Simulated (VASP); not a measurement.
# ScB2 in VASP: notebook

Runs on ScB2. Level: r2SCAN. Tasks: single point.

All numbers are computed with VASP 6.6.1; they aren't measurements. Logs are shortened: lines on timing, memory, paths and dates and some standing lists are left out, and cuts for length are marked.

## (1) The cell of the first run

It takes space group P6/mmm (No. 191, hexagonal). Conventional cell: a = 3.150 Å, b = 3.150 Å, c = 3.520 Å, α = 90.00°, β = 90.00°, γ = 120.00°. Sc (site symmetry 6/mmm) has 12 B at 2.53 Å and 6 Sc at 3.15 Å within 3.3 Å. Within 2.4 Å of B (site symmetry -6m2) lie 3 B at 1.82 Å.

## (2) Single point, r2SCAN

Input file POSCAR:

```
ScB2
1.0
    3.1500000000      0.0000000000      0.0000000000
   -1.5750000000      2.7279800000      0.0000000000
    0.0000000000      0.0000000000      3.5200000000
Sc B
1 2
Direct
    0.0000000000      0.0000000000      0.0000000000
    0.3333333333      0.6666666667      0.5000000000
    0.6666666667      0.3333333333      0.5000000000
```

Input file INCAR.step1:

```
SYSTEM = ScB2
PREC     = Accurate       ! precision mode
ENCUT    = 520            ! plane-wave cutoff, eV
ISMEAR   = -1             ! smearing method
SIGMA    = 0.15           ! smearing width, eV
LREAL    = .False.        ! projectors in reciprocal space
LASPH    = .True.         ! aspherical terms in the spheres
NELM     = 60             ! most SCF steps
NBANDS   = 16             ! bands
GGA      = PE             ! functional
ALGO     = Normal         ! electronic algorithm
EDIFF    = 1E-4           ! SCF threshold, eV
LWAVE    = .True.         ! write WAVECAR
LCHARG   = .False.        ! write CHGCAR
```

Input file INCAR.step2:

```
SYSTEM = ScB2
PREC     = Accurate       ! precision mode
ENCUT    = 520            ! plane-wave cutoff, eV
EDIFF    = 1E-6           ! SCF threshold, eV
ISMEAR   = -1             ! smearing method
SIGMA    = 0.15           ! smearing width, eV
LREAL    = .False.        ! projectors in reciprocal space
LASPH    = .True.         ! aspherical terms in the spheres
NELM     = 60             ! most SCF steps
ALGO     = Normal         ! electronic algorithm
ISIF     = 2              ! what is computed and relaxed
LWAVE    = .False.        ! write WAVECAR
LCHARG   = .False.        ! write CHGCAR
METAGGA  = R2SCAN         ! meta-GGA
LMIXTAU  = .True.       
NBANDS   = 16             ! bands
ISTART   = 1
```

Input file KPOINTS:

```
Automatic mesh
0
Gamma
  8 8 7
  0 0 0
```

Potentials or basis: VASP PAW PBE potentials, release 64 (Sc_sv, B).

Run with:

```sh
> cat potpaw_PBE.64/Sc_sv/POTCAR potpaw_PBE.64/B/POTCAR > POTCAR
> cp INCAR.step1 INCAR
> mpirun -np 1 vasp_std > vasp.out
> cp INCAR.step2 INCAR
> mpirun -np 1 vasp_std > vasp.out
```

OUTCAR:

```text
SYSTEM = ScB2
   PREC = Accurate
   ENCUT = 520
   EDIFF = 1E-6
   ISMEAR = -1
   LREAL = .False.
   LASPH = .True.
   NELM = 60
   ISIF = 2
   METAGGA = R2SCAN
   ISTART = 1

 ion  position               nearest neighbor table
   1  0.000  0.000  0.000-   2 2.53   2 2.53   3 2.53   3 2.53   2 2.53   3 2.53   2 2.53   3 2.53
                             3 2.53   3 2.53   2 2.53   2 2.53
   2  0.333  0.667  0.500-   3 1.82   3 1.82   3 1.82   1 2.53   1 2.53   1 2.53   1 2.53   1 2.53
                             1 2.53
   3  0.667  0.333  0.500-   2 1.82   2 1.82   2 1.82   1 2.53   1 2.53   1 2.53   1 2.53   1 2.53
                             1 2.53

  LATTYP: Found a hexagonal cell.
 ALAT       =     3.1500000000
 C/A-ratio  =     1.1174603175

  Lattice vectors:

 A1 = (   3.1500000000,   0.0000000000,   0.0000000000)
 A2 = (  -1.5750000000,   2.7279800000,   0.0000000000)
 A3 = (   0.0000000000,   0.0000000000,   3.5200000000)

Analysis of symmetry for initial positions (statically):
=====================================================================
 Subroutine PRICEL returns:
 Original cell was already a primitive cell.

 Routine SETGRP: Setting up the symmetry group for a
 hexagonal supercell.

 Subroutine GETGRP returns: Found 24 space group operations
 (whereof 24 operations were pure point group operations)
 out of a pool of 24 trial point group operations.

The static configuration has the point symmetry D_6h.

Analysis of symmetry for dynamics (positions and initial velocities):
=====================================================================
 Subroutine PRICEL returns:
 Original cell was already a primitive cell.

 Routine SETGRP: Setting up the symmetry group for a
 hexagonal supercell.

 Subroutine GETGRP returns: Found 24 space group operations
 (whereof 24 operations were pure point group operations)
 out of a pool of 24 trial point group operations.

The dynamic configuration has the point symmetry D_6h.

 Subroutine INISYM returns: Found 24 space group operations
 (whereof 24 operations are pure point group operations),
 and found     1 'primitive' translations

----------------------------------------------------------------------------------------

                                     Primitive cell

[... 90 lines left out ...]
   ENCUT  =  520.0 eV  38.22 Ry    6.18 a.u.   5.86  5.86  6.54*2*pi/ulx,y,z
   NELM   =     60;   NELMIN=  2; NELMDL=  0     # of ELM steps
   EDIFF  = 0.1E-05   stopping-criterion for ELM
   LREAL  =      F    real-space projection
   EDIFFG = 0.1E-04   stopping-criterion for IOM
   NSW    =      0    number of steps for IOM
   IBRION =     -1    ionic relax: 0-MD 1-quasi-New 2-CG
   NFREE  =      0    steps in history (QN), initial steepest desc. (CG)
   ISIF   =      2    stress and relaxation
   ISYM   =      2    0-nonsym 1-usesym 2-fastsym
   POTIM  = 0.5000    time-step for ionic-motion
   TEBEG  =    0.0;   TEEND  =   0.0 temperature during run
   PSTRESS=    0.0 pullay stress
   NELECT =      17.0000    total number of electrons
   NUPDOWN=      -1.0000    fix difference up-down
   EMIN   =  10.00;   EMAX   =-10.00  energy-range for DOS
   EFERMI =   0.00;   METHOD = LEGACY
   ISMEAR =    -1;   SIGMA  =   0.15  broadening in eV -4-tet -1-fermi 0-gaus
   EFERMI_NEDOS =   21; number of points for ismear=-14 and -15
   IALGO  =     38    algorithm
   IMIX   =      4    mixing-type and parameters
     AMIX     =   0.40;   BMIX     =  1.00
     AMIX_MAG =   1.60;   BMIX_MAG =  1.00
  volume/ion in A,a.u.               =      10.08        68.04
  Fermi-wavevector in a.u.,A,eV,Ry     =   1.351013  2.553045 24.833862  1.825237
  Thomas-Fermi vector in A             =   2.478470
   LORBIT       =      0    0 simple, 1 ext, 2 COOP (PROOUT), +10 PAW based schemes
   METAGGA = R2SCAN    functional components
   LHFCALC =     F    Hartree Fock is set to
   AEXX    =    0.0000 exact exchange contribution
   IVDW    =     0    specifies the selected vdW correction
   LEPSILON=     F    determine dielectric tensor
   LRPA    =     F    only Hartree local field effects (RPA)
 non-spin polarized calculation
  energy-cutoff  :      520.00
  volume of cell :       30.25
 maximum number of plane-waves:       828
 NGX is ok and might be reduce to    24
   NGX = 11   NGY = 11   NGZ = 13

 number of electron      17.0000002 magnetization

 Free energy of the ion-electron system (eV)
  ---------------------------------------------------
  ext. energy  EPLUGINS =         0.00000000
  ---------------------------------------------------
  free energy    TOTEN  =       -28.78014454 eV

  energy without entropy =      -28.72311040  energy(sigma->0) =      -28.75162747

 E-fermi :   6.1408     XC(G=0): -12.6790

 val. band max:        6.0968268605   @ k =   0.3750   0.1250   0.1429
 cond. band min:       6.1890825288   @ k =   0.2500   0.1250   0.2857
 fundamental gap:      0.0922556683
 Fermi energy:         6.1407808462

 k-point     1 :       0.0000    0.0000    0.0000
  band No.  band energies     occupation
      1     -44.3274      2.00000
      2     -22.0866      2.00000
      3     -21.7806      2.00000
      4     -21.7806      2.00000
      5      -6.3843      2.00000
      6       4.2679      1.99999
[... 433 lines left out ...]
      3     -22.0984      2.00000
      4     -21.8667      2.00000
      5      -3.5910      2.00000
      6       0.0806      2.00000
[... 8 lines left out ...]
     15      14.8116      0.00000
     16      18.4926      0.00000

 [... further k-points ...]

------------------------ aborting loop because EDIFF is reached ----------------------------------------

  FORCE on cell =-STRESS in cart. coord.  units (eV):
  Direction    XX          YY          ZZ          XY          YZ          ZX
  --------------------------------------------------------------------------------------
  -------------------------------------------------------------------------------------
  Total       -0.1152400     -0.1152400      0.3525134      0.0000000     -0.0000000      0.0000000
  in kB       -6.1040700     -6.1040699     18.6720435      0.0000000     -0.0000000      0.0000000
  external PRESSURE =       2.1546345 kB  Pullay stress =       0.0000000 kB

 VOLUME and BASIS-vectors are now :
 -----------------------------------------------------------------------------
  energy-cutoff  :      520.00
  volume of cell :       30.25
      direct lattice vectors                 reciprocal lattice vectors
     3.150000000  0.000000000  0.000000000     0.317460317  0.183285801  0.000000000
    -1.575000000  2.727980000  0.000000000     0.000000000  0.366571602  0.000000000
     0.000000000  0.000000000  3.520000000     0.000000000  0.000000000  0.284090909

 POSITION                                       TOTAL-FORCE (eV/Angst)
 -----------------------------------------------------------------------------------
      0.00000      0.00000      0.00000         0.000000      0.000000      0.000000
     -0.00000      1.81865      1.76000         0.000000     -0.000000      0.000000
      1.57500      0.90933      1.76000        -0.000000      0.000000     -0.000000
 -----------------------------------------------------------------------------------
    total drift:                               -0.000000      0.000000     -0.000000

  FREE ENERGIE OF THE ION-ELECTRON SYSTEM (eV)
  ---------------------------------------------------
  free  energy   TOTEN  =       -28.7801445431 eV

  energy  without entropy=      -28.7231104019  energy(sigma->0) =      -28.75162747
```

OUTCAR.step1:

```text
SYSTEM = ScB2
   PREC = Accurate
   ENCUT = 520
   ISMEAR = -1
   LREAL = .False.
   LASPH = .True.
   NELM = 60
[... 683 lines left out ...]
      0.00000      0.00000      0.00000         0.000000      0.000000      0.000000
     -0.00000      1.81865      1.76000         0.000000      0.000000     -0.000000
      1.57500      0.90933      1.76000        -0.000000      0.000000      0.000000
 -----------------------------------------------------------------------------------
    total drift:                               -0.000000      0.000000     -0.000000

  FREE ENERGIE OF THE ION-ELECTRON SYSTEM (eV)
  ---------------------------------------------------
  free  energy   TOTEN  =       -22.2027977524 eV

  energy  without entropy=      -22.1423649976  energy(sigma->0) =      -22.17258138
```

Run time: 48 s. Hardware: 1 thread of Intel Xeon Platinum 8259CL at 2.50GHz (Skylake/Cascade Lake), shared host; peak memory 0.16 GiB.

Results:

```yaml
Free_energy: -28.7801 eV
Pressure: 0.2 GPa
Band_gap_on_the_k_mesh: zero (an odd number of electrons rules out a gap without spin polarisation)
```

Stress tensor (GPa, compression positive):
```
-0.61  0.00  0.00
 0.00 -0.61  0.00
 0.00  0.00  1.87
```

Caveat: the PAW data sets were made with another functional, which shifts forces and pressure a little; an odd number of electrons without spin polarisation forces a metal; a magnetic or distorted state may lie lower.

## (3) Single point, r2SCAN

POSCAR: that of step 2 with these lines changed.

```diff
@@ -9,3 +9,3 @@
     0.0000000000      0.0000000000      0.0000000000
-    0.3333333333      0.6666666667      0.5000000000
+    0.3174603175      0.6666666667      0.5000000000
     0.6666666667      0.3333333333      0.5000000000
```

Input file INCAR.step1:

```
SYSTEM = ScB2
PREC = Accurate
ENCUT = 520
ISMEAR = -1
SIGMA = 0.15
LREAL = .False.
LASPH = .True.
NELM = 60
NBANDS = 16
GGA = PE
ALGO = Normal
EDIFF = 1E-4
LWAVE = .True.
LCHARG = .False.
```

Input file INCAR.step2:

```
SYSTEM = ScB2
PREC = Accurate
ENCUT = 520
EDIFF = 1E-7
ISMEAR = -1
SIGMA = 0.15
LREAL = .False.
LASPH = .True.
NELM = 60
ALGO = Normal
ISIF = 2
LWAVE = .False.
LCHARG = .False.
METAGGA = R2SCAN
LMIXTAU = .True.
NBANDS = 16
ISTART = 1
```

Input file KPOINTS:

```
regular mesh
0
Gamma
  8 8 7
  0 0 0
```

Potentials or basis: VASP PAW PBE potentials, release 64 (Sc_sv, B).

Run with:

```sh
> cat potpaw_PBE.64/Sc_sv/POTCAR potpaw_PBE.64/B/POTCAR > POTCAR
> cp INCAR.step1 INCAR
> mpirun -np 1 vasp_std > vasp.out
> cp INCAR.step2 INCAR
> mpirun -np 1 vasp_std > vasp.out
```

Run time: 2.5 min. Hardware: 1 thread of Intel Xeon Platinum 8259CL at 2.50GHz (Skylake/Cascade Lake), shared host; peak memory 0.19 GiB.

Results (log left out):

```
Free energy            : -28.7622 eV
Pressure               : 0.4 GPa
Largest force          : 0.718 eV/Å
Band gap on the k mesh : zero (an odd number of electrons rules out a gap without spin polarisation)
```

Forces on the atoms (eV/Å):
```
Sc  -0.243  0.008  0.000
B    0.717  0.032  0.000
B   -0.474 -0.040  0.000
```

Stress tensor (GPa, compression positive):
```
-0.19 -0.67  0.00
-0.67 -0.49  0.00
 0.00  0.00  2.00
```

Levels at points of the mesh, in eV from the Fermi level:
```tsv
k point	band 6	band 7	band 8	band 9	band 10	band 11
(0.00, 0.00, 0.00)	-1.88	-1.25	-0.79	-0.34	4.22	4.27
(0.50, 0.00, 0.00)	-8.29	-2.06	-2.01	-0.38	3.38	3.55
(0.00, 0.50, 0.00)	-8.13	-2.16	-2.13	-0.41	3.46	3.76
(0.50, 0.50, 0.00)	-7.98	-2.28	-2.24	-0.45	3.54	3.94
```

Caveat: the PAW data sets were made with another functional, which shifts forces and pressure a little; an odd number of electrons without spin polarisation forces a metal; a magnetic or distorted state may lie lower.

## (4) Single point, r2SCAN

POSCAR: that of step 3 with these lines changed.

```diff
@@ -9,3 +9,3 @@
     0.0000000000      0.0000000000      0.0000000000
-    0.3174603175      0.6666666667      0.5000000000
+    0.3492063492      0.6666666667      0.5000000000
     0.6666666667      0.3333333333      0.5000000000
```

INCAR.step1 is that of step 3.

INCAR.step2 is that of step 3.

Input file KPOINTS:

```
Automatic mesh
0
Gamma
  8 8 7
  0 0 0
```

Run with:

```sh
> cat potpaw_PBE.64/Sc_sv/POTCAR potpaw_PBE.64/B/POTCAR > POTCAR
> cp INCAR.step1 INCAR
> mpirun -np 1 vasp_std > vasp.out
> cp INCAR.step2 INCAR
> mpirun -np 1 vasp_std > vasp.out
```

Run time: 2.4 min. Hardware: 1 thread of Intel Xeon Platinum 8259CL at 2.50GHz (Skylake/Cascade Lake), shared host; peak memory 0.2 GiB.

The run converged. Its results:

- Free energy: -28.7622 eV
- Pressure: 0.4 GPa
- Largest force: 0.718 eV/Å
- Band gap on the k mesh: zero (an odd number of electrons rules out a gap without spin polarisation)

Forces on the atoms (eV/Å):
```
Sc   0.243  0.008  0.000
B   -0.717  0.032  0.000
B    0.474 -0.040  0.000
```

Stress tensor (GPa, compression positive):
```
-0.19  0.67  0.00
 0.67 -0.49  0.00
 0.00  0.00  2.00
```

Levels at points of the mesh, in eV from the Fermi level:
| k point | band 6 | band 7 | band 8 | band 9 | band 10 | band 11 |
| --- | --- | --- | --- | --- | --- | --- |
| (0.00, 0.00, 0.00) | -1.88 | -1.25 | -0.79 | -0.34 | 4.22 | 4.27 |
| (0.50, 0.00, 0.00) | -7.98 | -2.28 | -2.24 | -0.45 | 3.54 | 3.94 |
| (0.00, 0.50, 0.00) | -8.13 | -2.16 | -2.13 | -0.41 | 3.46 | 3.76 |
| (0.50, 0.50, 0.00) | -8.29 | -2.06 | -2.01 | -0.38 | 3.38 | 3.55 |

Caveat: the PAW data sets were made with another functional, which shifts forces and pressure a little; an odd number of electrons without spin polarisation forces a metal; a magnetic or distorted state may lie lower.

## (5) Summary

```tsv
cell	gap on the mesh (eV)	pressure (GPa)	largest force (eV/Å)
as given, atomic positions A	none	0.2	-
as given, atomic positions B	none	0.4	0.72
as given, atomic positions C	none	0.4	0.72
```

Alike in all rows: task single point; level r2SCAN; potentials or basis VASP PAW PBE potentials, release 64 (Sc_sv, B); no spin polarisation; k mesh 8 × 8 × 7; cutoff (eV) 520; smearing fermi-dirac 0.15 eV.

Caveats: the PAW data sets were made with another functional, which shifts forces and pressure a little; an odd number of electrons without spin polarisation forces a metal; a magnetic or distorted state may lie lower.

Total energies depend on the potentials used, so only differences within one code and one set of settings carry meaning.

The gap in the log of VASP goes by the Fermi energy; the results here count the filled bands.